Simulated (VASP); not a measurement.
# CaPd5 (P6/mmm) in VASP: single point with r2SCAN

Aim: the single point of CaPd5 with r2SCAN.

Everything below comes from runs of VASP 6.6.1. Logs are shortened: lines on timing, memory, paths and dates and some standing lists are left out, and cuts for length are marked.

### Step 1. The cell of the first run

It takes space group P6/mmm (No. 191, hexagonal). The conventional cell has a = 5.295 Å, b = 5.295 Å, c = 4.427 Å, α = 90.00°, β = 90.00°, γ = 120.00°. Within 4.0 Å of Ca (site symmetry 6/mmm) lie 18 Pd at 3.06 to 3.45 Å. Pd (site symmetry mmm) has 8 Pd at 2.65 to 2.69 Å and 4 Ca at 3.45 Å within 3.5 Å. Pd (site symmetry -6m2) has 9 Pd at 2.69 to 3.06 Å and 3 Ca at 3.06 Å within 3.5 Å.

### Step 2. Single point, r2SCAN

POSCAR reads:

```
CaPd5
1.0
    5.2952851493      0.0000000000      0.0000000000
   -2.6476425746      4.5858514595      0.0000000000
    0.0000000000      0.0000000000      4.4271627731
Ca Pd
1 5
Direct
    0.0000000000      0.0000000000      0.0000000000
    0.5000000000      0.0000000000      0.5000000000
    0.5000000000      0.5000000000      0.5000000000
    0.0000000000      0.5000000000      0.5000000000
    0.3333333333      0.6666666667      0.0000000000
    0.6666666667      0.3333333333      0.0000000000
```

INCAR.step1 reads:

```
SYSTEM = CaPd5
  PREC = Accurate
  ENCUT = 520
  ISMEAR = -1
  SIGMA = 0.1
  LREAL = .False.
  LASPH = .True.
  NELM = 80
  NBANDS = 39
  GGA = PE
  ALGO = Normal
  EDIFF = 1E-4
  LWAVE = .True.
  LCHARG = .False.
```

INCAR.step2 reads:

```
SYSTEM = CaPd5
  PREC = Accurate
  ENCUT = 520
  EDIFF = 1E-7
  ISMEAR = -1
  SIGMA = 0.1
  LREAL = .False.
  LASPH = .True.
  NELM = 80
  ALGO = Normal
  ISIF = 2
  LWAVE = .False.
  LCHARG = .False.
  METAGGA = R2SCAN
  LMIXTAU = .True.
  NBANDS = 39
  ISTART = 1
```

KPOINTS reads:

```
Automatic mesh
0
Gamma
  8 8 8
  0 0 0
```

Potentials or basis: VASP PAW PBE potentials, release 64 (Ca_sv, Pd).

Started as:

```console
cat potpaw_PBE.64/Ca_sv/POTCAR potpaw_PBE.64/Pd/POTCAR > POTCAR
cp INCAR.step1 INCAR
mpirun -np 1 vasp_std > vasp.out
cp INCAR.step2 INCAR
mpirun -np 1 vasp_std > vasp.out
```

OUTCAR:

```text
SYSTEM = CaPd5
   PREC = Accurate
   ENCUT = 520
   EDIFF = 1E-7
   ISMEAR = -1
   LREAL = .False.
   LASPH = .True.
   NELM = 80
   ISIF = 2
   METAGGA = R2SCAN
   ISTART = 1

 ion  position               nearest neighbor table
   1  0.000  0.000  0.000-   5 3.06   6 3.06   5 3.06   6 3.06   6 3.06   5 3.06
   2  0.500  0.000  0.500-   3 2.65   3 2.65   4 2.65   4 2.65   5 2.69   6 2.69   5 2.69   6 2.69

   3  0.500  0.500  0.500-   2 2.65   2 2.65   4 2.65   4 2.65   5 2.69   6 2.69   5 2.69   6 2.69

   4  0.000  0.500  0.500-   2 2.65   2 2.65   3 2.65   3 2.65   5 2.69   6 2.69   5 2.69   6 2.69

   5  0.333  0.667  0.000-   2 2.69   2 2.69   4 2.69   4 2.69   3 2.69   3 2.69   6 3.06   1 3.06
                             6 3.06   1 3.06   1 3.06   6 3.06
   6  0.667  0.333  0.000-   2 2.69   2 2.69   4 2.69   4 2.69   3 2.69   3 2.69   5 3.06   1 3.06
                             5 3.06   1 3.06   1 3.06   5 3.06

  LATTYP: Found a hexagonal cell.
 ALAT       =     5.2952851493
 C/A-ratio  =     0.8360574829

  Lattice vectors:

 A1 = (   5.2952851493,   0.0000000000,   0.0000000000)
 A2 = (  -2.6476425746,   4.5858514595,   0.0000000000)
 A3 = (   0.0000000000,   0.0000000000,   4.4271627731)

Analysis of symmetry for initial positions (statically):
=====================================================================
 Subroutine PRICEL returns:
 Original cell was already a primitive cell.

 Routine SETGRP: Setting up the symmetry group for a
 hexagonal supercell.

 Subroutine GETGRP returns: Found 24 space group operations
 (whereof 24 operations were pure point group operations)
 out of a pool of 24 trial point group operations.

The static configuration has the point symmetry D_6h.

Analysis of symmetry for dynamics (positions and initial velocities):
=====================================================================
 Subroutine PRICEL returns:
 Original cell was already a primitive cell.

 Routine SETGRP: Setting up the symmetry group for a
 hexagonal supercell.

 Subroutine GETGRP returns: Found 24 space group operations
 (whereof 24 operations were pure point group operations)
 out of a pool of 24 trial point group operations.

The dynamic configuration has the point symmetry D_6h.

 Subroutine INISYM returns: Found 24 space group operations
 (whereof 24 operations are pure point group operations),
 and found     1 'primitive' translations

----------------------------------------------------------------------------------------

                                     Primitive cell

  volume of cell :     107.5065

  direct lattice vectors                    reciprocal lattice vectors
     5.295285149  0.000000000  0.000000000     0.188847243  0.109031006  0.000000000
    -2.647642575  4.585851459  0.000000000     0.000000000  0.218062013  0.000000000
     0.000000000  0.000000000  4.427162773     0.000000000  0.000000000  0.225878300

  length of vectors
     5.295285149  5.295285149  4.427162773     0.218062013  0.218062013  0.225878300

  position of ions in fractional coordinates (direct lattice)
     0.000000000  0.000000000  0.000000000
     0.500000000  0.000000000  0.500000000
     0.500000000  0.500000000  0.500000000
     1.000000000  0.500000000  0.500000000
     0.333333333  0.666666667  0.000000000
     0.666666667  0.333333333  0.000000000

  ion indices of the primitive-cell ions
   primitive index   ion index
                 1           1
                 2           2
                 3           3
                 4           4
                 5           5
                 6           6

----------------------------------------------------------------------------------------

 KPOINTS: Automatic mesh

Automatic generation of k-mesh.
 Grid dimensions read from file:
 generate k-points for:    8    8    8

 Generating k-lattice:

  Cartesian coordinates                     Fractional coordinates (reciprocal lattice)
     0.023605905  0.013628876  0.000000000     0.125000000 -0.000000000  0.000000000
     0.000000000  0.027257752  0.000000000     0.000000000  0.125000000  0.000000000
     0.000000000  0.000000000  0.028234787     0.000000000  0.000000000  0.125000000

  Length of vectors
     0.027257752  0.027257752  0.028234787

  Shift w.r.t. Gamma in fractional coordinates (k-lattice)
     0.000000000  0.000000000  0.000000000

 Subroutine IBZKPT returns following result:
 ===========================================

 Found     50 irreducible k-points:

 Following reciprocal coordinates:
            Coordinates               Weight
  0.000000  0.000000  0.000000      1.000000
  0.125000 -0.000000  0.000000      6.000000
  0.250000 -0.000000  0.000000      6.000000
  0.375000  0.000000  0.000000      6.000000
  0.500000 -0.000000  0.000000      3.000000
  0.125000  0.125000  0.000000      6.000000
[... 16 lines left out ...]
  0.250000 -0.000000  0.250000     12.000000
  0.375000  0.000000  0.250000     12.000000
 [... further k-points ...]
   k-points           NKPTS =     50   k-points in BZ     NKDIM =     50   number of bands    NBANDS=     39
   number of dos      NEDOS =    301   number of ions     NIONS =      6
   total plane-waves  NPLWV =  57600
   dimension x,y,z NGX =    40 NGY =   40 NGZ =   36
   dimension x,y,z NGXF=    80 NGYF=   80 NGZF=   72
   ions per type =               1   5
   NGX,Y,Z   is equivalent  to a cutoff of  12.56, 12.56, 13.52 a.u.
   NGXF,Y,Z  is equivalent  to a cutoff of  25.12, 25.12, 27.04 a.u.
 SYSTEM =  CaPd5
   PREC   = accura    normal or accurate (medium, high low for compatibility)
   ISTART =      1    job   : 0-new  1-cont  2-samecut
   ICHARG =      0    charge: 1-file 2-atom 10-const
   ISPIN  =      1    spin polarized calculation?
   LNONCOLLINEAR =      F non collinear calculations
   LSORBIT =      F    spin-orbit coupling
   LASPH  =      T    aspherical Exc in radial PAW
   ENCUT  =  520.0 eV  38.22 Ry    6.18 a.u.   9.85  9.85  8.23*2*pi/ulx,y,z
   NELM   =     80;   NELMIN=  2; NELMDL=  0     # of ELM steps
   EDIFF  = 0.1E-06   stopping-criterion for ELM
   LREAL  =      F    real-space projection
   EDIFFG = 0.1E-05   stopping-criterion for IOM
   NSW    =      0    number of steps for IOM
   IBRION =     -1    ionic relax: 0-MD 1-quasi-New 2-CG
   NFREE  =      0    steps in history (QN), initial steepest desc. (CG)
   ISIF   =      2    stress and relaxation
   ISYM   =      2    0-nonsym 1-usesym 2-fastsym
   POTIM  = 0.5000    time-step for ionic-motion
   TEBEG  =    0.0;   TEEND  =   0.0 temperature during run
   PSTRESS=    0.0 pullay stress
   NELECT =      60.0000    total number of electrons
   NUPDOWN=      -1.0000    fix difference up-down
   EMIN   =  10.00;   EMAX   =-10.00  energy-range for DOS
   EFERMI =   0.00;   METHOD = LEGACY
   ISMEAR =    -1;   SIGMA  =   0.10  broadening in eV -4-tet -1-fermi 0-gaus
   EFERMI_NEDOS =   21; number of points for ismear=-14 and -15
   IALGO  =     38    algorithm
   IMIX   =      4    mixing-type and parameters
     AMIX     =   0.40;   BMIX     =  1.00
     AMIX_MAG =   1.60;   BMIX_MAG =  1.00
  volume/ion in A,a.u.               =      17.92       120.91
  Fermi-wavevector in a.u.,A,eV,Ry     =   1.347867  2.547099 24.718315  1.816745
  Thomas-Fermi vector in A             =   2.475582
   LORBIT       =      0    0 simple, 1 ext, 2 COOP (PROOUT), +10 PAW based schemes
   METAGGA = R2SCAN    functional components
   LHFCALC =     F    Hartree Fock is set to
   AEXX    =    0.0000 exact exchange contribution
   IVDW    =     0    specifies the selected vdW correction
   LEPSILON=     F    determine dielectric tensor
   LRPA    =     F    only Hartree local field effects (RPA)
 non-spin polarized calculation
  energy-cutoff  :      520.00
  volume of cell :      107.51
 maximum number of plane-waves:      2920
 NGX is ok and might be reduce to    40
   NGX = 19   NGY = 19   NGZ = 17

 number of electron      60.0000006 magnetization

 Free energy of the ion-electron system (eV)
  ---------------------------------------------------
  ext. energy  EPLUGINS =         0.00000000
  ---------------------------------------------------
  free energy    TOTEN  =      -124.13865634 eV

  energy without entropy =     -123.97341376  energy(sigma->0) =     -124.05603505

 E-fermi :   7.1786     XC(G=0): -12.4697

 val. band max:        7.1764236414   @ k =   0.3750   0.0000   0.5000
 cond. band min:       7.1789869972   @ k =   0.2500   0.1250   0.3750
 fundamental gap:      0.0025633557
 Fermi energy:         7.1786426948

 k-point     1 :       0.0000    0.0000    0.0000
  band No.  band energies     occupation
      1     -35.0851      2.00000
      2     -15.2441      2.00000
      3     -15.2147      2.00000
      4     -15.2147      2.00000
      5       0.3789      2.00000
      6       1.7366      2.00000
[... 31 lines left out ...]
     38      12.3710      0.00000
     39      12.3710      0.00000

 k-point     2 :       0.1250   -0.0000    0.0000
  band No.  band energies     occupation
      1     -35.0850      2.00000
      2     -15.2442      2.00000
      3     -15.2157      2.00000
      4     -15.2146      2.00000
      5       0.5009      2.00000
      6       1.8372      2.00000
[... 31 lines left out ...]
     38      12.3483      0.00000
     39      12.5099      0.00000

 k-point     3 :       0.2500   -0.0000    0.0000
  band No.  band energies     occupation
      1     -35.0849      2.00000
      2     -15.2445      2.00000
      3     -15.2179      2.00000
      4     -15.2144      2.00000
      5       0.8400      2.00000
      6       2.1169      2.00000
[... 31 lines left out ...]
     38      12.7184      0.00000
     39      12.9501      0.00000

 k-point     4 :       0.3750    0.0000    0.0000
  band No.  band energies     occupation
      1     -35.0848      2.00000
      2     -15.2448      2.00000
      3     -15.2201      2.00000
      4     -15.2142      2.00000
      5       1.2920      2.00000
      6       2.4912      2.00000
[... 31 lines left out ...]
     38      13.3864      0.00000
     39      13.7048      0.00000
[... 754 lines left out ...]
     38      13.1999      0.00000
     39      13.3904      0.00000

 k-point    23 :       0.2500   -0.0000    0.2500
  band No.  band energies     occupation
      1     -35.0846      2.00000
      2     -15.2546      2.00000
      3     -15.2169      2.00000
      4     -15.2138      2.00000
      5       1.2850      2.00000
      6       2.1058      2.00000
[... 31 lines left out ...]
     38      12.7879      0.00000
     39      12.9656      0.00000

 k-point    24 :       0.3750    0.0000    0.2500
  band No.  band energies     occupation
      1     -35.0844      2.00000
      2     -15.2545      2.00000
      3     -15.2186      2.00000
      4     -15.2135      2.00000
      5       1.6561      2.00000
      6       2.1807      2.00000
[... 31 lines left out ...]
     38      12.4312      0.00000
     39      13.0503      0.00000

 [... further k-points ...]
[... 5 lines left out ...]
  --------------------------------------------------------------------------------------
  -------------------------------------------------------------------------------------
  Total        0.3311124      0.3311124      0.2833891      0.0000000     -0.0000000     -0.0000000
  in kB        4.9345911      4.9345911      4.2233675      0.0000000     -0.0000000     -0.0000000
  external PRESSURE =       4.6975166 kB  Pullay stress =       0.0000000 kB

 VOLUME and BASIS-vectors are now :
 -----------------------------------------------------------------------------
  energy-cutoff  :      520.00
  volume of cell :      107.51
      direct lattice vectors                 reciprocal lattice vectors
     5.295285149  0.000000000  0.000000000     0.188847243  0.109031006  0.000000000
    -2.647642575  4.585851459  0.000000000     0.000000000  0.218062013  0.000000000
     0.000000000  0.000000000  4.427162773     0.000000000  0.000000000  0.225878300

 POSITION                                       TOTAL-FORCE (eV/Angst)
 -----------------------------------------------------------------------------------
      0.00000      0.00000      0.00000         0.000000      0.000000     -0.000000
      2.64764      0.00000      2.21358         0.000000      0.000000     -0.000000
      1.32382      2.29293      2.21358         0.000000      0.000000     -0.000000
     -1.32382      2.29293      2.21358         0.000000      0.000000     -0.000000
     -0.00000      3.05723      0.00000        -0.000000      0.000000     -0.000000
      2.64764      1.52862      0.00000        -0.000000      0.000000      0.000000
 -----------------------------------------------------------------------------------
    total drift:                               -0.000000     -0.000000     -0.000000

  FREE ENERGIE OF THE ION-ELECTRON SYSTEM (eV)
  ---------------------------------------------------
  free  energy   TOTEN  =      -124.1386563364 eV

  energy  without entropy=     -123.9734137622  energy(sigma->0) =     -124.05603505
```

Run time: 11 min. Hardware: 1 thread of Intel Xeon Platinum 8375C at 2.90GHz (Ice Lake), shared host; peak memory 0.35 GiB.

Results:

| Item | Value |
| --- | --- |
| Free energy | -124.1387 eV |
| Pressure | 0.5 GPa |
| Band gap on the k mesh | zero (bands 30 and 31 overlap by 0.81 eV) |

Caveat: the PAW data sets were made with another functional, which shifts forces and pressure a little.
